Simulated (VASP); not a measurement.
# Si15C15O (a cell with a defect) in VASP: further runs

Si15C15O (a cell with a defect) is run at these levels: LDA, PBE; tasks: single point.

Everything below comes from runs of VASP 6.6.1. Logs are shortened: lines on timing, memory, paths and dates and some standing lists are left out, and cuts for length are marked.

**1. The cell of the first run**

The cell holds a defect, 31 atoms: a = 6.188 Å, b = 6.188 Å, c = 10.129 Å, α = 90.00°, β = 90.00°, γ = 120.00°.

**2. Single point, LDA**

INCAR reads:

```
ALGO = Normal
EDIFF = 1E-6
ENCUT = 520
GGA = CA
GGA_COMPAT = False
ISIF = 2
ISMEAR = -1
LASPH = True
LCHARG = True
LELF = True
LREAL = Auto
LVHAR = True
LWAVE = False
NBANDS = 84
NELECT = 124.0
NELM = 120
PREC = Accurate
SIGMA = 0.01
```

KPOINTS reads:

```
Automatic mesh
0
Gamma
  1 1 1
  0.25 0.25 0.25
```

POSCAR reads:

```
Si15C15O
1.0
    6.1879230256      0.0000000581      0.0000000000
   -3.0939615631      5.3588985078      0.0000000000
    0.0000000000      0.0000000000     10.1287833594
Si C O
15 15 1
Direct
    0.3338374111      0.1640642107      0.9373127056
   -0.0003014081     -0.0041829801      0.6924275887
    0.0011338089      0.0032801045      0.1857794688
    0.3332126153      0.6656048352      0.9360399062
    0.1648723566      0.8359381459      0.4375190027
   -0.0042872623      0.4952380788      0.6898526234
   -0.0023335754      0.5125008713      0.1893939256
    0.8328722104      0.1639591621      0.9368888170
    0.6538794383      0.3142663080      0.4298203250
    0.4980530723     -0.0060753104      0.6886849507
    0.5012785002      0.0035325559      0.1845513057
    0.8350838199      0.6677094803      0.9402563361
    0.6704424438      0.8358562341      0.4379076814
    0.5017778663      0.4960195378      0.6895410400
    0.5142616819      0.5133758849      0.1906919139
    0.3335320094      0.1616114472      0.7480738404
    0.1735348377      0.3484447158      0.2236334428
    0.0013837472      0.0020730568      0.0003341153
    0.3316959122      0.6596224309      0.7475634418
    0.1684168873      0.8456380924      0.2527207896
   -0.0401141768      0.5191509241      0.5075355103
    0.0010965404      0.4987358147      0.0006834770
    0.8331775500      0.1601863916      0.7471641107
    0.6653266370      0.3341353359      0.2468426185
    0.4960241564     -0.0065993063      0.5021826690
    0.4990989029     -0.0022019354     -0.0007741614
    0.8328895961      0.6631336226      0.7547299783
    0.6749169199      0.8463708149      0.2525393376
    0.5573740049      0.5209795949      0.5065597532
    0.4972922452      0.4993346231      0.0001769688
   -0.0065857268     -0.0154130637      0.5067496342
```

Potentials or basis: VASP PAW LDA potentials, release 64 (Si, C, O).

Launch:

```bash
$ cat potpaw_LDA.64/Si/POTCAR potpaw_LDA.64/C/POTCAR potpaw_LDA.64/O/POTCAR > POTCAR
$ mpirun -np 1 vasp_std > vasp.out
```

OUTCAR:

```text
EDIFF = 1E-6
   ENCUT = 520
   GGA = CA
   ISIF = 2
   ISMEAR = -1
   LASPH = True
   LREAL = Auto
   NELECT = 124.0
   NELM = 120
   PREC = Accurate

 ion  position               nearest neighbor table
   1  0.334  0.164  0.937-  26 1.88  18 1.89  30 1.91  16 1.92   2 3.06  11 3.06  14 3.08  12 3.08
                             4 3.08   3 3.08   8 3.09  10 3.09   8 3.10   4 3.11  12 3.11
   2  1.000  0.996  0.692-  23 1.86  16 1.88  31 1.88  27 1.89   8 3.06   1 3.06  12 3.06   6 3.09
                            14 3.09  10 3.09  10 3.10  14 3.10   6 3.10   5 3.11  13 3.12
   3  0.001  0.003  0.186-  20 1.87  28 1.87  18 1.88  17 1.89  15 3.02   7 3.03  12 3.07   8 3.08
                             1 3.08  11 3.09  11 3.09   5 3.11  13 3.11
   4  0.333  0.666  0.936-  30 1.89  26 1.89  22 1.90  19 1.91  10 3.06   6 3.08   1 3.08  14 3.09
                             8 3.09  12 3.09  12 3.10   8 3.10  11 3.10   1 3.11   7 3.13  15 3.14
   5  0.165  0.836  0.438-  31 1.85  21 1.86  20 1.87  25 1.89   9 2.99   7 3.05  13 3.06   3 3.11
                            10 3.11   2 3.11  13 3.13  11 3.13   6 3.14
   6  0.996  0.495  0.690-  21 1.87  23 1.89  27 1.89  19 1.89  14 3.06   8 3.07   4 3.08   2 3.09
                            10 3.09  10 3.10  12 3.10   2 3.10  14 3.13   5 3.14
   7  0.998  0.513  0.189-  17 1.85  24 1.88  20 1.90  22 1.91  15 2.99   3 3.03  12 3.04   5 3.05
                             9 3.06  11 3.08  11 3.11   4 3.13
   8  0.833  0.164  0.937-  18 1.88  26 1.90  22 1.91  23 1.92   2 3.06   6 3.07  11 3.07   3 3.08
                            12 3.08   4 3.09   1 3.09  10 3.09   1 3.10   4 3.10  12 3.11
   9  0.654  0.314  0.430-  29 1.83  21 1.85  24 1.86  25 1.87  11 2.99   5 2.99  13 3.01  15 3.03
                             7 3.06  10 3.13
  10  0.498  0.994  0.689-  16 1.88  19 1.89  25 1.89  23 1.89   4 3.06   8 3.09   2 3.09   1 3.09
                             6 3.09  14 3.09  14 3.10  13 3.10   6 3.10   2 3.10   5 3.11   9 3.13
  11  0.501  0.004  0.185-  26 1.88  24 1.88  28 1.90  20 1.91   9 2.99   1 3.06   8 3.07  15 3.07
                             7 3.08   3 3.09   3 3.09   4 3.10   7 3.11  15 3.12   5 3.13  13 3.14
  12  0.835  0.668  0.940-  27 1.88  18 1.89  22 1.90  30 1.91   7 3.04  15 3.06   2 3.06   3 3.07
                             8 3.08   1 3.08   4 3.09   4 3.10   6 3.10  14 3.10   1 3.11   8 3.11
  13  0.670  0.836  0.438-  29 1.85  31 1.87  28 1.88  25 1.90   9 3.01  15 3.04   5 3.06  10 3.10
                             3 3.11   2 3.12   5 3.13  14 3.13  11 3.14
  14  0.502  0.496  0.690-  29 1.88  19 1.88  16 1.89  27 1.89   6 3.06   1 3.08   4 3.09   2 3.09
                            10 3.09  10 3.10   2 3.10  12 3.10   6 3.13  13 3.13
  15  0.514  0.513  0.191-  17 1.86  24 1.86  28 1.89  30 1.93   7 2.99   3 3.02   9 3.03  13 3.04
                            12 3.06  11 3.07  11 3.12   4 3.14
  16  0.334  0.162  0.748-   2 1.88  10 1.88  14 1.89   1 1.92
  17  0.174  0.348  0.224-   7 1.85  15 1.86   3 1.89
  18  0.001  0.002  0.000-   3 1.88   8 1.88  12 1.89   1 1.89
  19  0.332  0.660  0.748-  14 1.88  10 1.89   6 1.89   4 1.91
  20  0.168  0.846  0.253-   3 1.87   5 1.87   7 1.90  11 1.91
  21  0.960  0.519  0.508-   9 1.85   5 1.86   6 1.87
  22  0.001  0.499  0.001-   4 1.90  12 1.90   8 1.91   7 1.91
  23  0.833  0.160  0.747-   2 1.86   6 1.89  10 1.89   8 1.92
  24  0.665  0.334  0.247-   9 1.86  15 1.86   7 1.88  11 1.88
  25  0.496  0.993  0.502-   9 1.87  10 1.89   5 1.89  13 1.90
  26  0.499  0.998  0.999-  11 1.88   1 1.88   4 1.89   8 1.90
  27  0.833  0.663  0.755-  12 1.88   6 1.89   2 1.89  14 1.89
  28  0.675  0.846  0.253-   3 1.87  13 1.88  15 1.89  11 1.90
  29  0.557  0.521  0.507-   9 1.83  13 1.85  14 1.88
  30  0.497  0.499  0.000-   4 1.89   1 1.91  12 1.91  15 1.93
  31  0.993  0.985  0.507-   5 1.85  13 1.87   2 1.88

  LATTYP: Found a hexagonal cell.
 ALAT       =     6.1879230256
 C/A-ratio  =     1.6368631797

  Lattice vectors:

 A1 = (   6.1879230256,   0.0000000581,   0.0000000000)
 A2 = (  -3.0939615631,   5.3588985078,   0.0000000000)
 A3 = (   0.0000000000,   0.0000000000,  10.1287833594)

Analysis of symmetry for initial positions (statically):
=====================================================================
 Subroutine PRICEL returns:
 Original cell was already a primitive cell.

 Routine SETGRP: Setting up the symmetry group for a
 hexagonal supercell.

 Subroutine GETGRP returns: Found  1 space group operations
 (whereof  1 operations were pure point group operations)
 out of a pool of 24 trial point group operations.

The static configuration has the point symmetry C_1 .

Analysis of symmetry for dynamics (positions and initial velocities):
=====================================================================
 Subroutine PRICEL returns:
 Original cell was already a primitive cell.

 Routine SETGRP: Setting up the symmetry group for a
[... 58 lines left out ...]
   total plane-waves  NPLWV = 184320
   dimension x,y,z NGX =    48 NGY =   48 NGZ =   80
   dimension x,y,z NGXF=    96 NGYF=   96 NGZF=  160
   ions per type =              15  15   1
   NGX,Y,Z   is equivalent  to a cutoff of  12.90, 12.90, 13.13 a.u.
   NGXF,Y,Z  is equivalent  to a cutoff of  25.79, 25.79, 26.26 a.u.
 SYSTEM =  unknown system
   PREC   = accura    normal or accurate (medium, high low for compatibility)
   ISTART =      0    job   : 0-new  1-cont  2-samecut
   ICHARG =      2    charge: 1-file 2-atom 10-const
   ISPIN  =      1    spin polarized calculation?
   LNONCOLLINEAR =      F non collinear calculations
   LSORBIT =      F    spin-orbit coupling
   LASPH  =      T    aspherical Exc in radial PAW
   ENCUT  =  520.0 eV  38.22 Ry    6.18 a.u.  11.51 11.51 18.83*2*pi/ulx,y,z
   NELM   =    120;   NELMIN=  2; NELMDL= -5     # of ELM steps
   EDIFF  = 0.1E-05   stopping-criterion for ELM
   LREAL  =      T    real-space projection
   EDIFFG = 0.1E-04   stopping-criterion for IOM
   NSW    =      0    number of steps for IOM
[... 5 lines left out ...]
   TEBEG  =    0.0;   TEEND  =   0.0 temperature during run
   PSTRESS=    0.0 pullay stress
   NELECT =     124.0000    total number of electrons
   NUPDOWN=      -1.0000    fix difference up-down
   EMIN   =  10.00;   EMAX   =-10.00  energy-range for DOS
   EFERMI =   0.00;   METHOD = LEGACY
   ISMEAR =    -1;   SIGMA  =   0.01  broadening in eV -4-tet -1-fermi 0-gaus
   EFERMI_NEDOS =   21; number of points for ismear=-14 and -15
   IALGO  =     38    algorithm
   IMIX   =      4    mixing-type and parameters
     AMIX     =   0.40;   BMIX     =  1.00
     AMIX_MAG =   1.60;   BMIX_MAG =  1.00
  volume/ion in A,a.u.               =      10.83        73.12
  Fermi-wavevector in a.u.,A,eV,Ry     =   1.174418  2.219329 18.765950  1.379258
  Thomas-Fermi vector in A             =   2.310816
   LORBIT       =      0    0 simple, 1 ext, 2 COOP (PROOUT), +10 PAW based schemes
   GGA     = CA    functional components
   LHFCALC =     F    Hartree Fock is set to
   AEXX    =    0.0000 exact exchange contribution
   IVDW    =     0    specifies the selected vdW correction
   LEPSILON=     F    determine dielectric tensor
   LRPA    =     F    only Hartree local field effects (RPA)
 non-spin polarized calculation
  energy-cutoff  :      520.00
  volume of cell :      335.88
 maximum number of plane-waves:      9024
 NGX is ok and might be reduce to    48
   NGX = 23   NGY = 23   NGZ = 37

 number of electron     124.0000001 magnetization

 Free energy of the ion-electron system (eV)
  ---------------------------------------------------
  ext. energy  EPLUGINS =         0.00000000
  ---------------------------------------------------
  free energy    TOTEN  =      -273.27883478 eV

  energy without entropy =     -273.27883445  energy(sigma->0) =     -273.27883461

 E-fermi :   7.0267     XC(G=0): -11.2058

 val. band max:        6.8951814255   @ k =   0.5000  -0.2500   0.2500
 cond. band min:       7.1564924707   @ k =   0.5000  -0.2500   0.2500
 fundamental gap:      0.2613110452
 Fermi energy:         7.0267129506

 k-point     1 :       0.2500    0.2500    0.2500
  band No.  band energies     occupation
      1     -12.7969      2.00000
      2      -6.9398      2.00000
      3      -6.3716      2.00000
      4      -6.0126      2.00000
      5      -5.8748      2.00000
      6      -5.5126      2.00000
[... 451 lines left out ...]
     73      12.5874      0.00000
     74      12.6612      0.00000
 [bands above 74 left out]

------------------------ aborting loop because EDIFF is reached ----------------------------------------

  FORCE on cell =-STRESS in cart. coord.  units (eV):
  Direction    XX          YY          ZZ          XY          YZ          ZX
  --------------------------------------------------------------------------------------
  -------------------------------------------------------------------------------------
  Total      -43.0617406    -36.3024115    -33.8938586     -0.9623906     -1.8006963      0.2036988
  in kB     -205.4113533   -173.1682782   -161.6790975     -4.5907564     -8.5896079      0.9716757
  external PRESSURE =    -180.0862430 kB  Pullay stress =       0.0000000 kB

 VOLUME and BASIS-vectors are now :
 -----------------------------------------------------------------------------
  energy-cutoff  :      520.00
  volume of cell :      335.88
      direct lattice vectors                 reciprocal lattice vectors
     6.187923026  0.000000058  0.000000000     0.161605112  0.093302757  0.000000000
    -3.093961563  5.358898508  0.000000000    -0.000000002  0.186605511  0.000000000
     0.000000000  0.000000000 10.128783359     0.000000000  0.000000000  0.098728541

 POSITION                                       TOTAL-FORCE (eV/Angst)
 -----------------------------------------------------------------------------------
      1.55815      0.87920      9.49384        -0.050780      0.168368      0.057865
      3.10504      5.33648      7.01345         0.149891     -0.047566     -0.119543
     -0.00313      0.01758      1.88172        -0.038823      0.251986      0.191736
      0.00254      3.56691      9.48095        -0.043847     -0.038067      0.081947
     -1.56614      4.47971      4.43154        -0.130963     -0.216943      0.031426
      4.62915      2.65393      6.98737         0.102901     -0.094598     -0.035058
[... 23 lines left out ...]
      1.53228      2.67588      0.00179         0.213585      0.008038      0.064454
      3.10090      5.27630      5.13276        -0.056459     -0.186834      0.248717
 -----------------------------------------------------------------------------------
    total drift:                               -0.010341      0.047374      0.009180

  FREE ENERGIE OF THE ION-ELECTRON SYSTEM (eV)
  ---------------------------------------------------
  free  energy   TOTEN  =      -273.2788347781 eV

  energy  without entropy=     -273.2788344463  energy(sigma->0) =     -273.27883461
```

It took 4.7 min on 1 thread of Intel Xeon 8481C, shared host; peak memory 0.39 GiB.

What came out:

```
Free energy   : -273.2788 eV
Largest force : 0.572 eV/Å
```

Forces on the atoms (eV/Å):
```
Si  -0.051  0.168  0.058
Si   0.150 -0.048 -0.120
Si  -0.039  0.252  0.192
Si  -0.044 -0.038  0.082
Si  -0.131 -0.217  0.031
Si   0.103 -0.095 -0.035
Si  -0.028 -0.075  0.026
Si  -0.150  0.096  0.053
Si   0.249  0.174  0.049
Si   0.095 -0.045  0.041
Si  -0.088  0.065  0.003
Si  -0.144 -0.128  0.171
Si   0.069  0.062 -0.139
Si   0.021 -0.115 -0.032
Si  -0.162 -0.099 -0.294
C   -0.187  0.047 -0.095
C    0.033 -0.275 -0.108
C    0.079 -0.068 -0.183
C   -0.149  0.122 -0.030
C    0.089 -0.112 -0.034
C   -0.543  0.174  0.001
C    0.001  0.036 -0.153
C   -0.222  0.152  0.060
C    0.162 -0.022  0.008
C    0.015 -0.081 -0.008
C    0.099 -0.033 -0.033
C   -0.003  0.325 -0.208
C    0.125 -0.089  0.094
C    0.493  0.042  0.288
C    0.214  0.008  0.064
O   -0.056 -0.187  0.249
```

Caveat: the k points lie up to 0.59 Å⁻¹ apart; the cell carries a net charge on a neutralising background, which shifts energy and pressure; the cell is charged against a uniform background, so pressure and absolute levels hang on convention.

**3. Single point, PBE**

INCAR reads:

```
PREC     = Accurate       # precision mode
ENCUT    = 520            # plane-wave cutoff, eV
EDIFF    = 1E-6           # SCF threshold, eV
ISMEAR   = -1             # smearing method
SIGMA    = 0.01           # smearing width, eV
LREAL    = Auto         
LASPH    = True           # aspherical terms in the spheres
NELM     = 120            # most SCF steps
ALGO     = Normal         # electronic algorithm
ISIF     = 2              # what is computed and relaxed
LWAVE    = False          # write WAVECAR
LCHARG   = False          # write CHGCAR
GGA      = PE             # functional
NELECT   = 128.0        
NBANDS   = 84             # bands
GGA_COMPAT= False
```

KPOINTS reads:

```
Automatic mesh
0
Gamma
  1 1 1
```

POSCAR reads:

```
Si15C15O
1.0
    6.1879230256      0.0000000581      0.0000000000
   -3.0939615631      5.3588985078      0.0000000000
    0.0000000000      0.0000000000     10.1287833594
Si C O
15 15 1
Direct
    0.3342670534      0.1669233827      0.9370674852
    0.0007153999     -0.0051878321      0.6847667907
    0.0042449912      0.0142095588      0.1910838338
    0.3342930913      0.6643218975      0.9378358011
    0.1614258257      0.8183661533      0.4414603200
    0.0041135288      0.4999586306      0.6796774207
    0.0026217778      0.4973516300      0.1932130523
    0.8380674673      0.1674543361      0.9377708420
    0.6718952221      0.3464130252      0.4409799719
    0.5011183234     -0.0019578523      0.6871042587
    0.4994443105      0.0050078838      0.1916685822
    0.8361902958      0.6664366248      0.9356846324
    0.6339996267      0.8077739075      0.4380302566
    0.5023179379      0.5018373240      0.6805042171
    0.4888895996      0.4955040243      0.1908902513
    0.3352166091      0.1652755203      0.7482815162
    0.1644971781      0.3367795767      0.2418185368
   -0.0004382226     -0.0030185982      0.0003244015
    0.3360176946      0.6651984903      0.7506923935
    0.1622335285      0.8389907480      0.2538844099
   -0.0052339081      0.5046458174      0.5027437929
    0.0002043392      0.5027664867      0.0008978825
    0.8378049485      0.1637486671      0.7477381876
    0.6654644701      0.3383019690      0.2513737080
    0.5003975202      0.0048186933      0.5025483785
    0.5011257688      0.0005387716      0.0017467053
    0.8366596712      0.6645858705      0.7511475867
    0.6655003195      0.8367397594      0.2511140676
    0.5106285768      0.5059318793      0.5030994056
    0.5048066997      0.5014269816     -0.0003066857
   -0.0035202522     -0.0182776988      0.5107249760
```

Potentials or basis: VASP PAW PBE potentials, release 64 (Si, C, O).

Launch:

```bash
$ cat potpaw_PBE.64/Si/POTCAR potpaw_PBE.64/C/POTCAR potpaw_PBE.64/O/POTCAR > POTCAR
$ mpirun -np 1 vasp_gam > vasp.out
```

Run time: 1.7 min. Hardware: 1 thread of Intel Xeon 8481C, shared host; peak memory 0.41 GiB.

Results (log left out):

```yaml
Free_energy: -193.4767 eV
Largest_force: 2.340 eV/Å
```

Forces in eV/Å, atoms in the order of the input:
```
Si  -0.204  0.004  0.627
Si   0.015 -0.122  0.749
Si  -0.105  0.349  0.477
Si  -0.059  0.115  0.521
Si   0.048  0.550 -0.235
Si  -0.307 -0.169  0.388
Si  -0.094 -0.139  0.150
Si  -0.057 -0.101  0.643
Si   0.486 -0.239 -0.246
Si   0.297 -0.052  0.586
Si  -0.109  0.160  0.476
Si  -0.126  0.082  0.549
Si  -0.538  0.457 -0.667
Si   0.269  0.168  1.019
Si  -0.192 -0.078  0.409
C   -0.417 -0.117 -0.604
C    0.378 -0.450 -2.265
C    0.004  0.074 -0.498
C   -0.050  0.244 -0.536
C    0.335 -0.095  0.361
C   -1.844  0.462  0.641
C    0.244  0.083 -0.402
C   -0.026 -0.162 -0.651
C    0.101 -0.275 -0.066
C   -0.113 -1.118 -0.772
C    0.073  0.010 -0.450
C   -0.009 -0.019 -0.627
C   -0.036 -0.175  0.334
C    1.157  1.755 -0.209
C   -0.101  0.007 -0.480
O    0.980 -1.209  0.777
```

Levels at points of the mesh, in eV from the Fermi level:
| k point | band 61 | band 62 | band 63 | band 64 | band 65 | band 66 | band 67 | band 68 |
| --- | --- | --- | --- | --- | --- | --- | --- | --- |
| (0.00, 0.00, 0.00) | -1.59 | -1.51 | -0.45 | -0.04 | 0.04 | 0.60 | 0.62 | 0.72 |

Caveat: the k points lie up to 1.17 Å⁻¹ apart, too coarse for converged energies, forces and pressures; the cell carries a net charge on a neutralising background, which shifts energy and pressure; the cell is charged against a uniform background, so pressure and absolute levels hang on convention.

**4. Single point, PBE**

INCAR reads:

```
SYSTEM = Si15C15O
PREC = Accurate
ENCUT = 520
EDIFF = 1E-6
ISMEAR = 0
SIGMA = 0.01
LREAL = Auto
LASPH = .True.
NELM = 120
ALGO = Normal
ISIF = 2
LWAVE = .False.
LCHARG = .True.
GGA = PE
LELF = .True.
LVHAR = .True.
NELECT = 128.0
NBANDS = 84
GGA_COMPAT = .False.
```

KPOINTS reads:

```
Automatic mesh
0
Gamma
  1 1 1
  0.25 0.25 0.25
```

POSCAR, as its differences from that of step 3:

```diff
@@ -2,5 +2,5 @@
 1.0
-    6.1879230256      0.0000000581      0.0000000000
-   -3.0939615631      5.3588985078      0.0000000000
-    0.0000000000      0.0000000000     10.1287833594
+    6.1879230300      0.0000000560      0.0000000000
+   -3.0939615635      5.3588985120      0.0000000000
+    0.0000000000      0.0000000000     10.1287833600
 Si C O
```

Launch:

```bash
$ cat potpaw_PBE.64/Si/POTCAR potpaw_PBE.64/C/POTCAR potpaw_PBE.64/O/POTCAR > POTCAR
$ mpirun -np 1 vasp_std > vasp.out
```

Wall time 6.8 min (1 thread of Intel Xeon (Emerald Rapids), shared host); peak memory 0.47 GiB.

Results (log left out):

```yaml
Free_energy: -217.4911 eV
Largest_force: 0.334 eV/Å
```

Forces in eV/Å, atoms in the order of the input:
```
Si  -0.132  0.050  0.074
Si   0.112 -0.050  0.016
Si  -0.067  0.093  0.064
Si  -0.065  0.066 -0.032
Si   0.093 -0.244  0.119
Si   0.071 -0.007 -0.041
Si  -0.132  0.086 -0.102
Si  -0.118  0.052 -0.033
Si   0.232  0.015  0.017
Si   0.144 -0.052  0.014
Si  -0.158  0.105 -0.013
Si  -0.159  0.069 -0.014
Si  -0.028  0.193 -0.165
Si   0.039 -0.015  0.042
Si  -0.124 -0.013  0.030
C   -0.183  0.073 -0.062
C    0.280 -0.180 -0.020
C    0.096 -0.062  0.004
C   -0.130  0.073  0.043
C    0.149 -0.099 -0.090
C   -0.082  0.198 -0.151
C    0.043 -0.065 -0.040
C   -0.203  0.119  0.022
C    0.139 -0.118 -0.079
C   -0.049  0.025 -0.041
C    0.067 -0.056 -0.005
C   -0.139  0.056  0.028
C    0.233 -0.098  0.198
C   -0.019 -0.208  0.119
C    0.037  0.016  0.028
O    0.052 -0.023  0.067
```

Levels at points of the mesh, in eV from the Fermi level:
| k point | band 61 | band 62 | band 63 | band 64 | band 65 | band 66 | band 67 | band 68 |
| --- | --- | --- | --- | --- | --- | --- | --- | --- |
| (0.25, 0.25, 0.25) | -2.24 | -1.68 | -0.59 | -0.04 | 1.95 | 2.21 | 2.57 | 2.67 |

Caveat: the k points lie up to 0.59 Å⁻¹ apart; the cell carries a net charge on a neutralising background, which shifts energy and pressure; the cell is charged against a uniform background, so pressure and absolute levels hang on convention.
